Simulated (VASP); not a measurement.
# BaMg2Sb2 (P-3m1) in VASP: further runs, part 2 of 2

VASP 6.6.1. The steps go on from the part before.

### 3 Single point, r2SCAN

This run uses another cell than the first one, of 28.08 Å³/atom.

File POSCAR:

```
BaMg2Sb2
1.0
    4.5664455113      0.0000000000      0.0000000000
   -2.2832227556      3.9546578178      0.0000000000
    0.0000000000      0.0000000000      7.7759864608
Ba Mg Sb
1 2 2
Direct
    0.0000000000      0.0000000000      0.0000000000
    0.3333333333      0.6666666667      0.6240364011
    0.6666666667      0.3333333333      0.3759635989
    0.3333333333      0.6666666667      0.2646750343
    0.6666666667      0.3333333333      0.7353249657
```

File INCAR.step1:

```
  ALGO = Normal
  EDIFF = 1E-5
  ENCUT = 660
  GGA = PE
  GGA_COMPAT = F
  ISMEAR = 0
  LASPH = T
  LCHARG = F
  LREAL = F
  LWAVE = T
  NBANDS = 20
  NELM = 120
  PREC = Accurate
  SIGMA = 0.02
```

File INCAR.step2:

```
  ALGO = Normal
  EDIFF = 1E-6
  ENCUT = 660
  GGA_COMPAT = F
  ISIF = 2
  ISMEAR = 0
  ISTART = 1
  LASPH = T
  LCHARG = F
  LMIXTAU = T
  LREAL = F
  LWAVE = F
  METAGGA = R2SCAN
  NBANDS = 20
  NELM = 120
  PREC = Accurate
  SIGMA = 0.02
```

File KPOINTS:

```
k-points
0
Gamma
  6 6 4
```

Potentials or basis: VASP PAW PBE potentials, release 64 (Ba_sv, Mg, Sb).

Run with:

```bash
$ cat potpaw_PBE.64/Ba_sv/POTCAR potpaw_PBE.64/Mg/POTCAR potpaw_PBE.64/Sb/POTCAR > POTCAR
$ cp INCAR.step1 INCAR
$ mpirun -np 1 vasp_std > vasp.out
$ cp INCAR.step2 INCAR
$ mpirun -np 1 vasp_std > vasp.out
```

OUTCAR:

```text
EDIFF = 1E-6
   ENCUT = 660
   ISIF = 2
   ISMEAR = 0
   ISTART = 1
   LASPH = T
   LREAL = F
   METAGGA = R2SCAN
   NELM = 120
   PREC = Accurate

 ion  position               nearest neighbor table
   1  0.000  0.000  0.000-   4 3.34   5 3.34   4 3.34   5 3.34   5 3.34   4 3.34   2 3.94   3 3.94
                             2 3.94   3 3.94   2 3.94   3 3.94
   2  0.333  0.667  0.624-   5 2.77   5 2.77   5 2.77   4 2.79   3 3.27   3 3.27   3 3.27   1 3.94
                             1 3.94   1 3.94
   3  0.667  0.333  0.376-   4 2.77   4 2.77   4 2.77   5 2.79   2 3.27   2 3.27   2 3.27   1 3.94
                             1 3.94   1 3.94
   4  0.333  0.667  0.265-   3 2.77   3 2.77   3 2.77   2 2.79   1 3.34   1 3.34   1 3.34
   5  0.667  0.333  0.735-   2 2.77   2 2.77   2 2.77   3 2.79   1 3.34   1 3.34   1 3.34

  LATTYP: Found a hexagonal cell.
 ALAT       =     4.5664455113
 C/A-ratio  =     1.7028532239

  Lattice vectors:

 A1 = (   4.5664455113,   0.0000000000,   0.0000000000)
 A2 = (  -2.2832227556,   3.9546578178,   0.0000000000)
 A3 = (   0.0000000000,   0.0000000000,   7.7759864608)

Analysis of symmetry for initial positions (statically):
[... 179 lines left out ...]
 E-fermi :   4.3591     XC(G=0):  -9.4556

 val. band max:        4.2291284663   @ k =   0.0000   0.0000   0.0000
 cond. band min:       5.2071744583   @ k =   0.5000   0.0000   0.0000
 fundamental gap:      0.9780459919
 Fermi energy:         4.3591151242

 k-point     1 :       0.0000    0.0000    0.0000
  band No.  band energies     occupation
      1     -24.0491      2.00000
      2      -9.2547      2.00000
      3      -8.8074      2.00000
      4      -8.8074      2.00000
      5      -5.8316      2.00000
      6      -4.3487      2.00000
[... 541 lines left out ...]
     19      10.5033      0.00000
     20      10.5033      0.00000

------------------------ aborting loop because EDIFF is reached ----------------------------------------

  FORCE on cell =-STRESS in cart. coord.  units (eV):
  Direction    XX          YY          ZZ          XY          YZ          ZX
  --------------------------------------------------------------------------------------
  -------------------------------------------------------------------------------------
  Total        7.3264179      7.3264179      7.3092338      0.0000000     -0.0000000      0.0000000
  in kB       83.5910114     83.5910114     83.3949492      0.0000000     -0.0000000      0.0000000
  external PRESSURE =      83.5256573 kB  Pullay stress =       0.0000000 kB

 VOLUME and BASIS-vectors are now :
 -----------------------------------------------------------------------------
  energy-cutoff  :      660.00
  volume of cell :      140.42
      direct lattice vectors                 reciprocal lattice vectors
     4.566445511  0.000000000  0.000000000     0.218988707  0.126433189  0.000000000
    -2.283222756  3.954657818  0.000000000     0.000000000  0.252866378  0.000000000
     0.000000000  0.000000000  7.775986461     0.000000000  0.000000000  0.128601047

 POSITION                                       TOTAL-FORCE (eV/Angst)
 -----------------------------------------------------------------------------------
      0.00000      0.00000      0.00000         0.000000     -0.000000      0.000000
     -0.00000      2.63644      4.85250         0.000000      0.000000     -0.009865
      2.28322      1.31822      2.92349        -0.000000     -0.000000      0.009865
     -0.00000      2.63644      2.05811        -0.000000     -0.000000      0.055300
      2.28322      1.31822      5.71788         0.000000     -0.000000     -0.055300
 -----------------------------------------------------------------------------------
    total drift:                                0.000000      0.000000      0.000000

  FREE ENERGIE OF THE ION-ELECTRON SYSTEM (eV)
  ---------------------------------------------------
  free  energy   TOTEN  =       -90.3249059242 eV

  energy  without entropy=      -90.3249059242  energy(sigma->0) =      -90.32490592
```

OSZICAR.step1:

```text
N       E                     dE             d eps       ncg     rms          rms(c)
DAV:   1     0.139057056400E+03    0.13906E+03   -0.10008E+04   960   0.118E+03
DAV:   2    -0.347446817928E+01   -0.14253E+03   -0.13841E+03  1232   0.172E+02
DAV:   3    -0.167860064075E+02   -0.13312E+02   -0.13175E+02  1208   0.588E+01
DAV:   4    -0.171441457960E+02   -0.35814E+00   -0.35768E+00  1408   0.937E+00
DAV:   5    -0.171512540543E+02   -0.71083E-02   -0.71080E-02  1272   0.114E+00    0.632E+00
DAV:   6    -0.165744672212E+02    0.57679E+00   -0.87484E-01  1120   0.339E+00    0.367E+00
DAV:   7    -0.164882026720E+02    0.86265E-01   -0.58126E-01  1280   0.288E+00    0.135E+00
DAV:   8    -0.164915345707E+02   -0.33319E-02   -0.58912E-02  1100   0.123E+00    0.218E-01
DAV:   9    -0.164916038840E+02   -0.69313E-04   -0.35852E-03  1156   0.286E-01    0.948E-02
DAV:  10    -0.164917941882E+02   -0.19030E-03   -0.15141E-03  1124   0.167E-01    0.558E-02
DAV:  11    -0.164917540052E+02    0.40183E-04   -0.94514E-05  1228   0.414E-02    0.293E-02
DAV:  12    -0.164917489117E+02    0.50935E-05   -0.78516E-05  1104   0.325E-02
   1 F= -.16491749E+02 E0= -.16491749E+02  d E =-.271607E-41
```

Run time: 4.6 min. Hardware: 1 thread of AMD EPYC 9R45 (Zen 5), shared host; peak memory 0.4 GiB.

Results:

| Item | Value |
| --- | --- |
| Free energy | -90.3249 eV |
| Pressure | 8.4 GPa |
| Largest force | 0.055 eV/Å |
| Band gap on the k mesh | 0.98 eV (least direct gap 1.74 eV) |

Forces in eV/Å, atoms in the order of the input:
```
Ba   0.000  0.000  0.000
Mg   0.000  0.000 -0.010
Mg   0.000  0.000  0.010
Sb   0.000  0.000  0.055
Sb   0.000  0.000 -0.055
```

Levels at points of the mesh, in eV from the valence-band top:
```
           k point  band 8  band 9  band 10  band 11  band 12  band 13  band 14  band 15  band 16  band 17
(0.00, 0.00, 0.00)   -1.20   -1.20    -0.03     0.00     0.00     2.10     2.42     3.06     3.06     3.20
(0.50, 0.00, 0.00)   -3.19   -1.83    -1.69    -1.51    -1.28     0.98     3.31     3.77     4.61     5.21
(0.00, 0.00, 0.50)   -1.97   -0.83    -0.83    -0.61    -0.61     2.19     2.79     2.79     3.20     4.57
(0.50, 0.00, 0.50)   -3.71   -2.17    -1.96    -0.63    -0.60     1.14     2.05     3.64     3.71     3.81
```

Caveat: the cell stands under pressure; the PAW data sets were made with another functional, which shifts forces and pressure a little; spin-orbit coupling is left out, which moves the levels of the heavy elements. A k mesh can miss the band edges.

### 4 Single point, r2SCAN

This run uses another cell than the first one, of 30.49 Å³/atom.

File POSCAR:

```
BaMg2Sb2
1.0
    4.6894000279      0.0000000000      0.0000000000
   -2.3447000140      4.0611395527      0.0000000000
    0.0000000000      0.0000000000      8.0045300087
Ba Mg Sb
1 2 2
Direct
    0.0000000000      0.0000000000      0.0000000000
    0.3333333333      0.6666666667      0.6236802994
    0.6666666667      0.3333333333      0.3763197006
    0.3333333333      0.6666666667      0.2671537855
    0.6666666667      0.3333333333      0.7328462145
```

File INCAR.step1:

```
  PREC = Accurate
  ENCUT = 660
  ISMEAR = 0
  SIGMA = 0.02
  LREAL = F
  LASPH = T
  NELM = 120
  NBANDS = 20
  GGA = PE
  ALGO = Normal
  EDIFF = 1E-5
  LWAVE = T
  LCHARG = F
  GGA_COMPAT = F
```

File INCAR.step2:

```
  PREC = Accurate
  ENCUT = 660
  EDIFF = 1E-6
  ISMEAR = 0
  SIGMA = 0.02
  LREAL = F
  LASPH = T
  NELM = 120
  ALGO = Normal
  ISIF = 2
  LWAVE = F
  LCHARG = F
  METAGGA = R2SCAN
  LMIXTAU = T
  NBANDS = 20
  ISTART = 1
  GGA_COMPAT = F
```

File KPOINTS:

```
Automatic mesh
0
Gamma
  6 6 4
```

Potentials or basis: VASP PAW PBE potentials, release 64 (Ba_sv, Mg, Sb).

Run with:

```bash
$ cat potpaw_PBE.64/Ba_sv/POTCAR potpaw_PBE.64/Mg/POTCAR potpaw_PBE.64/Sb/POTCAR > POTCAR
$ cp INCAR.step1 INCAR
$ mpirun -np 1 vasp_std > vasp.out
$ cp INCAR.step2 INCAR
$ mpirun -np 1 vasp_std > vasp.out
```

OUTCAR:

```text
PREC = Accurate
   ENCUT = 660
   EDIFF = 1E-6
   ISMEAR = 0
   LREAL = F
   LASPH = T
   NELM = 120
   ISIF = 2
   METAGGA = R2SCAN
   ISTART = 1

 ion  position               nearest neighbor table
   1  0.000  0.000  0.000-   4 3.45   5 3.45   5 3.45   4 3.45   5 3.45   4 3.45   2 4.05   3 4.05
                             2 4.05   3 4.05   3 4.05   2 4.05
   2  0.333  0.667  0.624-   5 2.84   5 2.84   5 2.84   4 2.85   3 3.35   3 3.35   3 3.35   1 4.05
                             1 4.05   1 4.05
   3  0.667  0.333  0.376-   4 2.84   4 2.84   4 2.84   5 2.85   2 3.35   2 3.35   2 3.35   1 4.05
                             1 4.05   1 4.05
   4  0.333  0.667  0.267-   3 2.84   3 2.84   3 2.84   2 2.85   1 3.45   1 3.45   1 3.45
   5  0.667  0.333  0.733-   2 2.84   2 2.84   2 2.84   3 2.85   1 3.45   1 3.45   1 3.45

  LATTYP: Found a hexagonal cell.
 ALAT       =     4.6894000279
 C/A-ratio  =     1.7069411782

  Lattice vectors:

 A1 = (   4.6894000279,   0.0000000000,   0.0000000000)
 A2 = (  -2.3447000140,   4.0611395527,   0.0000000000)
 A3 = (   0.0000000000,   0.0000000000,   8.0045300087)

Analysis of symmetry for initial positions (statically):
[... 179 lines left out ...]
 E-fermi :   3.7617     XC(G=0):  -9.1155

 val. band max:        3.6158160176   @ k =   0.0000   0.0000   0.0000
 cond. band min:       4.6942900914   @ k =   0.5000   0.0000   0.0000
 fundamental gap:      1.0784740738
 Fermi energy:         3.7617336966

 k-point     1 :       0.0000    0.0000    0.0000
  band No.  band energies     occupation
      1     -24.8685      2.00000
      2      -9.9031      2.00000
      3      -9.6118      2.00000
      4      -9.6118      2.00000
      5      -6.1169      2.00000
      6      -4.9053      2.00000
[... 541 lines left out ...]
     19       9.5493      0.00000
     20       9.5493      0.00000

------------------------ aborting loop because EDIFF is reached ----------------------------------------

  FORCE on cell =-STRESS in cart. coord.  units (eV):
  Direction    XX          YY          ZZ          XY          YZ          ZX
  --------------------------------------------------------------------------------------
  -------------------------------------------------------------------------------------
  Total        3.0806931      3.0806931      3.0910545     -0.0000000      0.0000000     -0.0000000
  in kB       32.3785936     32.3785936     32.4874945     -0.0000000      0.0000000     -0.0000000
  external PRESSURE =      32.4148939 kB  Pullay stress =       0.0000000 kB

 VOLUME and BASIS-vectors are now :
 -----------------------------------------------------------------------------
  energy-cutoff  :      660.00
  volume of cell :      152.44
      direct lattice vectors                 reciprocal lattice vectors
     4.689400028  0.000000000  0.000000000     0.213246896  0.123118153  0.000000000
    -2.344700014  4.061139553  0.000000000     0.000000000  0.246236306  0.000000000
     0.000000000  0.000000000  8.004530009     0.000000000  0.000000000  0.124929259

 POSITION                                       TOTAL-FORCE (eV/Angst)
 -----------------------------------------------------------------------------------
      0.00000      0.00000      0.00000        -0.000000      0.000000      0.000000
     -0.00000      2.70743      4.99227        -0.000000      0.000000     -0.006079
      2.34470      1.35371      3.01226         0.000000     -0.000000      0.006079
     -0.00000      2.70743      2.13844         0.000000     -0.000000      0.047812
      2.34470      1.35371      5.86609        -0.000000      0.000000     -0.047812
 -----------------------------------------------------------------------------------
    total drift:                               -0.000000     -0.000000     -0.000000

  FREE ENERGIE OF THE ION-ELECTRON SYSTEM (eV)
  ---------------------------------------------------
  free  energy   TOTEN  =       -90.7489314812 eV

  energy  without entropy=      -90.7489314812  energy(sigma->0) =      -90.74893148
```

OSZICAR.step1:

```text
N       E                     dE             d eps       ncg     rms          rms(c)
DAV:   1     0.137925049920E+03    0.13793E+03   -0.98859E+03   960   0.116E+03
DAV:   2    -0.337186341598E+01   -0.14130E+03   -0.13677E+03  1232   0.170E+02
DAV:   3    -0.171740239946E+02   -0.13802E+02   -0.13691E+02  1208   0.590E+01
DAV:   4    -0.175412046037E+02   -0.36718E+00   -0.36667E+00  1424   0.932E+00
DAV:   5    -0.175462737256E+02   -0.50691E-02   -0.50687E-02  1284   0.102E+00    0.561E+00
DAV:   6    -0.170007105692E+02    0.54556E+00   -0.83853E-01  1116   0.318E+00    0.328E+00
DAV:   7    -0.169211750634E+02    0.79536E-01   -0.57921E-01  1232   0.281E+00    0.121E+00
DAV:   8    -0.169253440329E+02   -0.41690E-02   -0.62909E-02  1096   0.124E+00    0.134E-01
DAV:   9    -0.169251290296E+02    0.21500E-03   -0.40206E-03  1144   0.285E-01    0.972E-02
DAV:  10    -0.169253578660E+02   -0.22884E-03   -0.83280E-04  1236   0.144E-01    0.385E-02
DAV:  11    -0.169253752629E+02   -0.17397E-04   -0.45051E-05  1308   0.328E-02    0.214E-02
DAV:  12    -0.169253766987E+02   -0.14358E-05   -0.38320E-05  1100   0.236E-02
   1 F= -.16925377E+02 E0= -.16925377E+02  d E =-.177841E-29
```

Wall time 4.4 min (1 thread of AMD EPYC 9R45 (Zen 5), shared host); peak memory 0.4 GiB.

Results:

```yaml
Free_energy: -90.7489 eV
Pressure: 3.2 GPa
Largest_force: 0.048 eV/Å
Band_gap_on_the_k_mesh: 1.08 eV (least direct gap 1.86 eV)
```

Forces on the atoms (eV/Å):
```
Ba   0.000  0.000  0.000
Mg   0.000  0.000 -0.006
Mg   0.000  0.000  0.006
Sb   0.000  0.000  0.048
Sb   0.000  0.000 -0.048
```

Caveat: the cell stands under pressure; the PAW data sets were made with another functional, which shifts forces and pressure a little; spin-orbit coupling is left out, which moves the levels of the heavy elements.

### 5 Overview

| cell | gap on the mesh (eV) | pressure (GPa) | largest force (eV/Å) |
| --- | --- | --- | --- |
| a = 4.443, b = 4.443, c = 7.545 Å, angles 90.0, 90.0, 120.0°, 5 atoms, atomic positions A | 0.85 | 15.5 | 0.07 |
| a = 4.566, b = 4.566, c = 7.776 Å, angles 90.0, 90.0, 120.0°, 5 atoms, atomic positions B | 0.98 | 8.4 | 0.06 |
| a = 4.689, b = 4.689, c = 8.005 Å, angles 90.0, 90.0, 120.0°, 5 atoms, atomic positions C | 1.08 | 3.2 | 0.05 |

Alike in all rows: task single point; level r2SCAN; potentials or basis VASP PAW PBE potentials, release 64 (Ba_sv, Mg, Sb); no spin polarisation; k mesh 6 × 6 × 4; cutoff (eV) 660; smearing gaussian 0.02 eV.

Caveats: the cell stands under pressure; the PAW data sets were made with another functional, which shifts forces and pressure a little; spin-orbit coupling is left out, which moves the levels of the heavy elements.

Total energies depend on the potentials used, so only differences within one code and one set of settings carry meaning.
